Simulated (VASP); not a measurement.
# MnB (Pnma) in VASP: single point with PBEsol

Aim: the single point of MnB with PBEsol.

Program: VASP 6.6.1. These are calculated values, not measurements. Logs are shortened: lines on timing, memory, paths and dates and some standing lists are left out, and cuts for length are marked.

## 1. The cell of the first run

Symmetry: Pnma, No. 62, orthorhombic system. Conventional cell: a = 5.331 Å, b = 2.853 Å, c = 3.974 Å, α = 90.00°, β = 90.00°, γ = 90.00°. Within 2.9 Å of Mn (site symmetry m) lie 7 B at 2.10 to 2.16 Å and 10 Mn at 2.54 to 2.86 Å. Within 2.3 Å of B (site symmetry m) lie 2 B at 1.72 Å and 7 Mn at 2.10 to 2.16 Å.

## 2. Single point, PBEsol, collinear spin, ferromagnetic start

The input, INCAR:

```
SYSTEM = MnB
  PREC = Accurate
  ENCUT = 500
  EDIFF = 1E-6
  ISMEAR = -1
  SIGMA = 0.05
  LREAL = .FALSE.
  LASPH = .TRUE.
  NELM = 200
  ALGO = Normal
  ISIF = 2
  LWAVE = .FALSE.
  LCHARG = .FALSE.
  ISPIN = 2
  MAGMOM = 2.8 2.8 2.8 2.8 0 0 0 0
  LORBIT = 11
  LMAXMIX = 4
  GGA = PS
  NBANDS = 46
  GGA_COMPAT = .FALSE.
```

The input, KPOINTS:

```
regular mesh
0
G
  5 9 7
  0 0 0
```

The input, POSCAR:

```
MnB
1.0
    5.3311081407      0.0000000000      0.0000000000
    0.0000000000      2.8526676403      0.0000000000
    0.0000000000      0.0000000000      3.9742364925
Mn B
4 4
Direct
    0.1758800000      0.2500000000      0.1208300000
    0.3241200000      0.7500000000      0.6208300000
    0.6758800000      0.2500000000      0.3791700000
    0.8241200000      0.7500000000      0.8791700000
    0.0341000000      0.2500000000      0.6128000000
    0.4659000000      0.7500000000      0.1128000000
    0.5341000000      0.2500000000      0.8872000000
    0.9659000000      0.7500000000      0.3872000000
```

Potentials or basis: VASP PAW PBE potentials, release 64 (Mn_pv, B).

Launch:

```bash
cat potpaw_PBE.64/Mn_pv/POTCAR potpaw_PBE.64/B/POTCAR > POTCAR
mpirun -np 1 vasp_std > vasp.out
```

OUTCAR:

```text
SYSTEM = MnB
   PREC = Accurate
   ENCUT = 500
   EDIFF = 1E-6
   ISMEAR = -1
   LREAL = .FALSE.
   LASPH = .TRUE.
   NELM = 200
   ISIF = 2
   ISPIN = 2
   LORBIT = 11
   GGA = PS

 ion  position               nearest neighbor table
   1  0.176  0.250  0.121-   5 2.10   8 2.10   8 2.10   6 2.10   6 2.10   7 2.12   5 2.16   4 2.54
                             4 2.54   2 2.57   2 2.57   2 2.57   2 2.57   3 2.86   3 2.86
   2  0.324  0.750  0.621-   6 2.10   7 2.10   7 2.10   5 2.10   5 2.10   8 2.12   6 2.16   3 2.54
                             3 2.54   1 2.57   1 2.57   1 2.57   1 2.57   4 2.86   4 2.86
   3  0.676  0.250  0.379-   7 2.10   6 2.10   6 2.10   8 2.10   8 2.10   5 2.12   7 2.16   2 2.54
                             2 2.54   4 2.57   4 2.57   4 2.57   4 2.57   1 2.86   1 2.86
   4  0.824  0.750  0.879-   8 2.10   5 2.10   5 2.10   7 2.10   7 2.10   6 2.12   8 2.16   1 2.54
                             1 2.54   3 2.57   3 2.57   3 2.57   3 2.57   2 2.86   2 2.86
   5  0.034  0.250  0.613-   8 1.72   8 1.72   1 2.10   4 2.10   4 2.10   2 2.10   2 2.10   3 2.12
                             1 2.16
   6  0.466  0.750  0.113-   7 1.72   7 1.72   2 2.10   3 2.10   3 2.10   1 2.10   1 2.10   4 2.12
                             2 2.16
   7  0.534  0.250  0.887-   6 1.72   6 1.72   3 2.10   2 2.10   2 2.10   4 2.10   4 2.10   1 2.12
                             3 2.16
   8  0.966  0.750  0.387-   5 1.72   5 1.72   4 2.10   1 2.10   1 2.10   3 2.10   3 2.10   2 2.12
                             4 2.16

  LATTYP: Found a simple orthorhombic cell.
 ALAT       =     2.8526676403
 B/A-ratio  =     1.3931649227
 C/A-ratio  =     1.8688150226

  Lattice vectors:

 A1 = (   0.0000000000,   2.8526676403,   0.0000000000)
 A2 = (   0.0000000000,   0.0000000000,   3.9742364925)
 A3 = (   5.3311081407,   0.0000000000,   0.0000000000)

Analysis of symmetry for initial positions (statically):
=====================================================================
 Subroutine PRICEL returns:
 Original cell was already a primitive cell.

 Routine SETGRP: Setting up the symmetry group for a
 simple orthorhombic supercell.

 Subroutine GETGRP returns: Found  8 space group operations
 (whereof  2 operations were pure point group operations)
 out of a pool of  8 trial point group operations.

The static configuration has the point symmetry S_2 .
 The point group associated with its full space group is D_2h.

Analysis of symmetry for dynamics (positions and initial velocities):
=====================================================================
 Subroutine PRICEL returns:
 Original cell was already a primitive cell.

 Routine SETGRP: Setting up the symmetry group for a
 simple orthorhombic supercell.

 Subroutine GETGRP returns: Found  8 space group operations
 (whereof  2 operations were pure point group operations)
 out of a pool of  8 trial point group operations.

The dynamic configuration has the point symmetry S_2 .
 The point group associated with its full space group is D_2h.

Analysis of structural, dynamic, and magnetic symmetry:
=====================================================================
 Subroutine PRICEL returns:
 Original cell was already a primitive cell.

 Routine SETGRP: Setting up the symmetry group for a
 simple orthorhombic supercell.

 Subroutine GETGRP returns: Found  8 space group operations
 (whereof  2 operations were pure point group operations)
 out of a pool of  8 trial point group operations.

The overall configuration has the point symmetry S_2 .
 The point group associated with its full space group is D_2h.

 Subroutine INISYM returns: Found  8 space group operations
 (whereof  2 operations are pure point group operations),
 and found     1 'primitive' translations

----------------------------------------------------------------------------------------

                                     Primitive cell

  volume of cell :      60.4397

  direct lattice vectors                    reciprocal lattice vectors
     5.331108141  0.000000000  0.000000000     0.187578262  0.000000000  0.000000000
     0.000000000  2.852667640  0.000000000     0.000000000  0.350549074  0.000000000
     0.000000000  0.000000000  3.974236493     0.000000000  0.000000000  0.251620658

  length of vectors
     5.331108141  2.852667640  3.974236493     0.187578262  0.350549074  0.251620658

  position of ions in fractional coordinates (direct lattice)
     0.175880000  0.250000000  0.120830000
     0.324120000  0.750000000  0.620830000
     0.675880000  0.250000000  0.379170000
     0.824120000  0.750000000  0.879170000
     0.034100000  0.250000000  0.612800000
     0.465900000  0.750000000  0.112800000
     0.534100000  0.250000000  0.887200000
     0.965900000  0.750000000  0.387200000

  ion indices of the primitive-cell ions
   primitive index   ion index
                 1           1
                 2           2
                 3           3
                 4           4
                 5           5
                 6           6
                 7           7
                 8           8

----------------------------------------------------------------------------------------

 KPOINTS: regular mesh

Automatic generation of k-mesh.
 Grid dimensions read from file:
 generate k-points for:    5    9    7

 Generating k-lattice:

  Cartesian coordinates                     Fractional coordinates (reciprocal lattice)
     0.037515652  0.000000000  0.000000000     0.200000000  0.000000000  0.000000000
     0.000000000  0.038949897  0.000000000     0.000000000  0.111111111  0.000000000
     0.000000000  0.000000000  0.035945808     0.000000000  0.000000000  0.142857143

  Length of vectors
     0.037515652  0.038949897  0.035945808

  Shift w.r.t. Gamma in fractional coordinates (k-lattice)
     0.000000000  0.000000000  0.000000000

 Subroutine IBZKPT returns following result:
 ===========================================

 Found     60 irreducible k-points:

 Following reciprocal coordinates:
            Coordinates               Weight
  0.000000  0.000000  0.000000      1.000000
  0.200000  0.000000  0.000000      2.000000
  0.400000  0.000000  0.000000      2.000000
  0.000000  0.111111  0.000000      2.000000
  0.200000  0.111111  0.000000      4.000000
  0.400000  0.111111  0.000000      4.000000
[... 16 lines left out ...]
  0.200000  0.222222  0.142857      8.000000
  0.400000  0.222222  0.142857      8.000000
 [... further k-points ...]
   k-points           NKPTS =     60   k-points in BZ     NKDIM =     60   number of bands    NBANDS=     46
   number of dos      NEDOS =    301   number of ions     NIONS =      8
   total plane-waves  NPLWV =  28800
   dimension x,y,z NGX =    40 NGY =   24 NGZ =   30
   dimension x,y,z NGXF=    80 NGYF=   48 NGZF=   60
   ions per type =               4   4
   NGX,Y,Z   is equivalent  to a cutoff of  12.47, 13.99, 12.55 a.u.
   NGXF,Y,Z  is equivalent  to a cutoff of  24.95, 27.97, 25.10 a.u.
 SYSTEM =  MnB
   PREC   = accura    normal or accurate (medium, high low for compatibility)
   ISTART =      0    job   : 0-new  1-cont  2-samecut
   ICHARG =      2    charge: 1-file 2-atom 10-const
   ISPIN  =      2    spin polarized calculation?
   LNONCOLLINEAR =      F non collinear calculations
   LSORBIT =      F    spin-orbit coupling
   LASPH  =      T    aspherical Exc in radial PAW
   ENCUT  =  500.0 eV  36.75 Ry    6.06 a.u.   9.72  5.20  7.25*2*pi/ulx,y,z
   NELM   =    200;   NELMIN=  2; NELMDL= -5     # of ELM steps
   EDIFF  = 0.1E-05   stopping-criterion for ELM
   LREAL  =      F    real-space projection
   EDIFFG = 0.1E-04   stopping-criterion for IOM
   NSW    =      0    number of steps for IOM
   IBRION =     -1    ionic relax: 0-MD 1-quasi-New 2-CG
   NFREE  =      0    steps in history (QN), initial steepest desc. (CG)
   ISIF   =      2    stress and relaxation
   ISYM   =      2    0-nonsym 1-usesym 2-fastsym
   POTIM  = 0.5000    time-step for ionic-motion
   TEBEG  =    0.0;   TEEND  =   0.0 temperature during run
   PSTRESS=    0.0 pullay stress
   NELECT =      64.0000    total number of electrons
   NUPDOWN=      -1.0000    fix difference up-down
   EMIN   =  10.00;   EMAX   =-10.00  energy-range for DOS
   EFERMI =   0.00;   METHOD = LEGACY
   ISMEAR =    -1;   SIGMA  =   0.05  broadening in eV -4-tet -1-fermi 0-gaus
   EFERMI_NEDOS =   21; number of points for ismear=-14 and -15
   IALGO  =     38    algorithm
   IMIX   =      4    mixing-type and parameters
     AMIX     =   0.40;   BMIX     =  1.00
     AMIX_MAG =   1.60;   BMIX_MAG =  1.00
  volume/ion in A,a.u.               =       7.55        50.98
  Fermi-wavevector in a.u.,A,eV,Ry     =   1.668632  3.153258 37.883170  2.784334
  Thomas-Fermi vector in A             =   2.754446
   LORBIT       =     11    0 simple, 1 ext, 2 COOP (PROOUT), +10 PAW based schemes
   GGA     = PS    functional components
   LHFCALC =     F    Hartree Fock is set to
   AEXX    =    0.0000 exact exchange contribution
   IVDW    =     0    specifies the selected vdW correction
   LEPSILON=     F    determine dielectric tensor
   LRPA    =     F    only Hartree local field effects (RPA)
 spin polarized calculation
  energy-cutoff  :      500.00
  volume of cell :       60.44
 maximum number of plane-waves:      1551
 NGX is ok and might be reduce to    40
   NGX = 19   NGY = 11   NGZ = 15

 number of electron      64.0000000 magnetization      11.2000000

 number of electron      64.0000034 magnetization       6.0702919

 Free energy of the ion-electron system (eV)
  ---------------------------------------------------
  ext. energy  EPLUGINS =         0.00000000
  ---------------------------------------------------
  free energy    TOTEN  =       -71.00270718 eV

  energy without entropy =      -70.94552801  energy(sigma->0) =      -70.97411759

 E-fermi :  11.2399     XC(G=0): -14.2469

 val. band max:       11.2376793042   @ k =   0.0000   0.0000   0.1429
 cond. band min:      11.2423215994   @ k =   0.2000   0.1111   0.1429
 fundamental gap:      0.0046422952
 Fermi energy:        11.2398815943

 spin component 1

 k-point     1 :       0.0000    0.0000    0.0000
  band No.  band energies     occupation
      1     -37.7467      1.00000
      2     -37.7418      1.00000
      3     -37.6872      1.00000
      4     -37.6141      1.00000
      5     -37.6056      1.00000
      6     -37.5546      1.00000
[... 1117 lines left out ...]
     43      17.4355      0.00000
     44      17.7259      0.00000

 [... further k-points ...]

 spin component 2

 k-point     1 :       0.0000    0.0000    0.0000
  band No.  band energies     occupation
      1     -36.1329      1.00000
      2     -36.1295      1.00000
      3     -36.0110      1.00000
      4     -35.9728      1.00000
      5     -35.9580      1.00000
      6     -35.8135      1.00000
[... 1117 lines left out ...]
     43      18.0911      0.00000
     44      18.2978      0.00000

 [... further k-points ...]

 [bands above 44 left out]

------------------------ aborting loop because EDIFF is reached ----------------------------------------

  FORCE on cell =-STRESS in cart. coord.  units (eV):
  Direction    XX          YY          ZZ          XY          YZ          ZX
  --------------------------------------------------------------------------------------
  -------------------------------------------------------------------------------------
  Total        5.5783690     10.5370349      8.5830951      0.0000000      0.0000000      0.0000000
  in kB      147.8752335    279.3229527    227.5265764      0.0000000      0.0000000      0.0000000
  external PRESSURE =     218.2415875 kB  Pullay stress =       0.0000000 kB

 VOLUME and BASIS-vectors are now :
 -----------------------------------------------------------------------------
  energy-cutoff  :      500.00
  volume of cell :       60.44
      direct lattice vectors                 reciprocal lattice vectors
     5.331108141  0.000000000  0.000000000     0.187578262  0.000000000  0.000000000
     0.000000000  2.852667640  0.000000000     0.000000000  0.350549074  0.000000000
     0.000000000  0.000000000  3.974236493     0.000000000  0.000000000  0.251620658

 POSITION                                       TOTAL-FORCE (eV/Angst)
 -----------------------------------------------------------------------------------
      0.93764      0.71317      0.48021         0.090039      0.000000     -0.071314
      1.72792      2.13950      2.46733        -0.090039     -0.000000     -0.071314
      3.60319      0.71317      1.50691         0.090039     -0.000000      0.071314
      4.39347      2.13950      3.49403        -0.090039      0.000000      0.071314
      0.18179      0.71317      2.43541         0.138765      0.000000      0.518329
      2.48376      2.13950      0.44829        -0.138765      0.000000      0.518329
      2.84734      0.71317      3.52594         0.138765      0.000000     -0.518329
      5.14932      2.13950      1.53882        -0.138765      0.000000     -0.518329
 -----------------------------------------------------------------------------------
    total drift:                                0.000000     -0.000000     -0.000000

  FREE ENERGIE OF THE ION-ELECTRON SYSTEM (eV)
  ---------------------------------------------------
  free  energy   TOTEN  =       -71.0027071762 eV

  energy  without entropy=      -70.9455280052  energy(sigma->0) =      -70.97411759

 total charge

# of ion       s       p       d       tot
------------------------------------------
    1        0.376   6.495   5.345  12.216
    2        0.376   6.495   5.345  12.216
    3        0.376   6.495   5.345  12.216
    4        0.376   6.495   5.345  12.216
    5        0.717   1.356   0.000   2.072
    6        0.717   1.356   0.000   2.072
    7        0.717   1.356   0.000   2.072
    8        0.717   1.356   0.000   2.072
--------------------------------------------------
tot          4.372  31.401  21.379  57.152

 magnetization (x)

# of ion       s       p       d       tot
------------------------------------------
    1        0.003   0.005   1.560   1.568
    2        0.003   0.005   1.560   1.568
    3        0.003   0.005   1.560   1.568
    4        0.003   0.005   1.560   1.568
    5       -0.014  -0.048   0.000  -0.062
    6       -0.014  -0.048   0.000  -0.062
    7       -0.014  -0.048   0.000  -0.062
    8       -0.014  -0.048   0.000  -0.062
--------------------------------------------------
tot         -0.042  -0.174   6.241   6.025
```

Wall time 6.7 min (1 thread of Intel Xeon 8259CL, shared host); peak memory 0.34 GiB.

What came out:

```yaml
Free_energy: -71.0027 eV
Pressure: 21.8 GPa
Largest_force: 0.537 eV/Å
Net_moment: 6.07 μB per cell
Site_moments: Mn +1.57; B -0.06 μB
Valence_electrons_inside_the_program's_atomic_spheres: Mn 12.22; B 2.07
```

Forces in eV/Å, atoms in the order of the input:
```
Mn   0.090  0.000 -0.071
Mn  -0.090  0.000 -0.071
Mn   0.090  0.000  0.071
Mn  -0.090  0.000  0.071
B    0.139  0.000  0.518
B   -0.139  0.000  0.518
B    0.139  0.000 -0.518
B   -0.139  0.000 -0.518
```

Stress tensor (GPa, compression positive):
```
14.79  0.00  0.00
 0.00 27.93  0.00
 0.00  0.00 22.75
```

Levels at points of the mesh, in eV from the Fermi level:
Spin up:
| k point | band 31 | band 32 | band 33 | band 34 | band 35 | band 36 | band 37 | band 38 | band 39 | band 40 |
| --- | --- | --- | --- | --- | --- | --- | --- | --- | --- | --- |
| (0.00, 0.00, 0.00) | -1.59 | -1.22 | -0.93 | -0.91 | -0.39 | 0.45 | 0.45 | 0.51 | 3.15 | 3.63 |
Spin down:
```csv
k point,band 26,band 27,band 28,band 29,band 30,band 31,band 32,band 33
"(0.00, 0.00, 0.00)",-1.43,-1.08,-0.69,-0.26,-0.25,-0.13,-0.10,0.41
```

Caveat: the stress differs along the axes, from 15 to 28 GPa; the PAW data sets were made with another functional, which shifts forces and pressure a little.
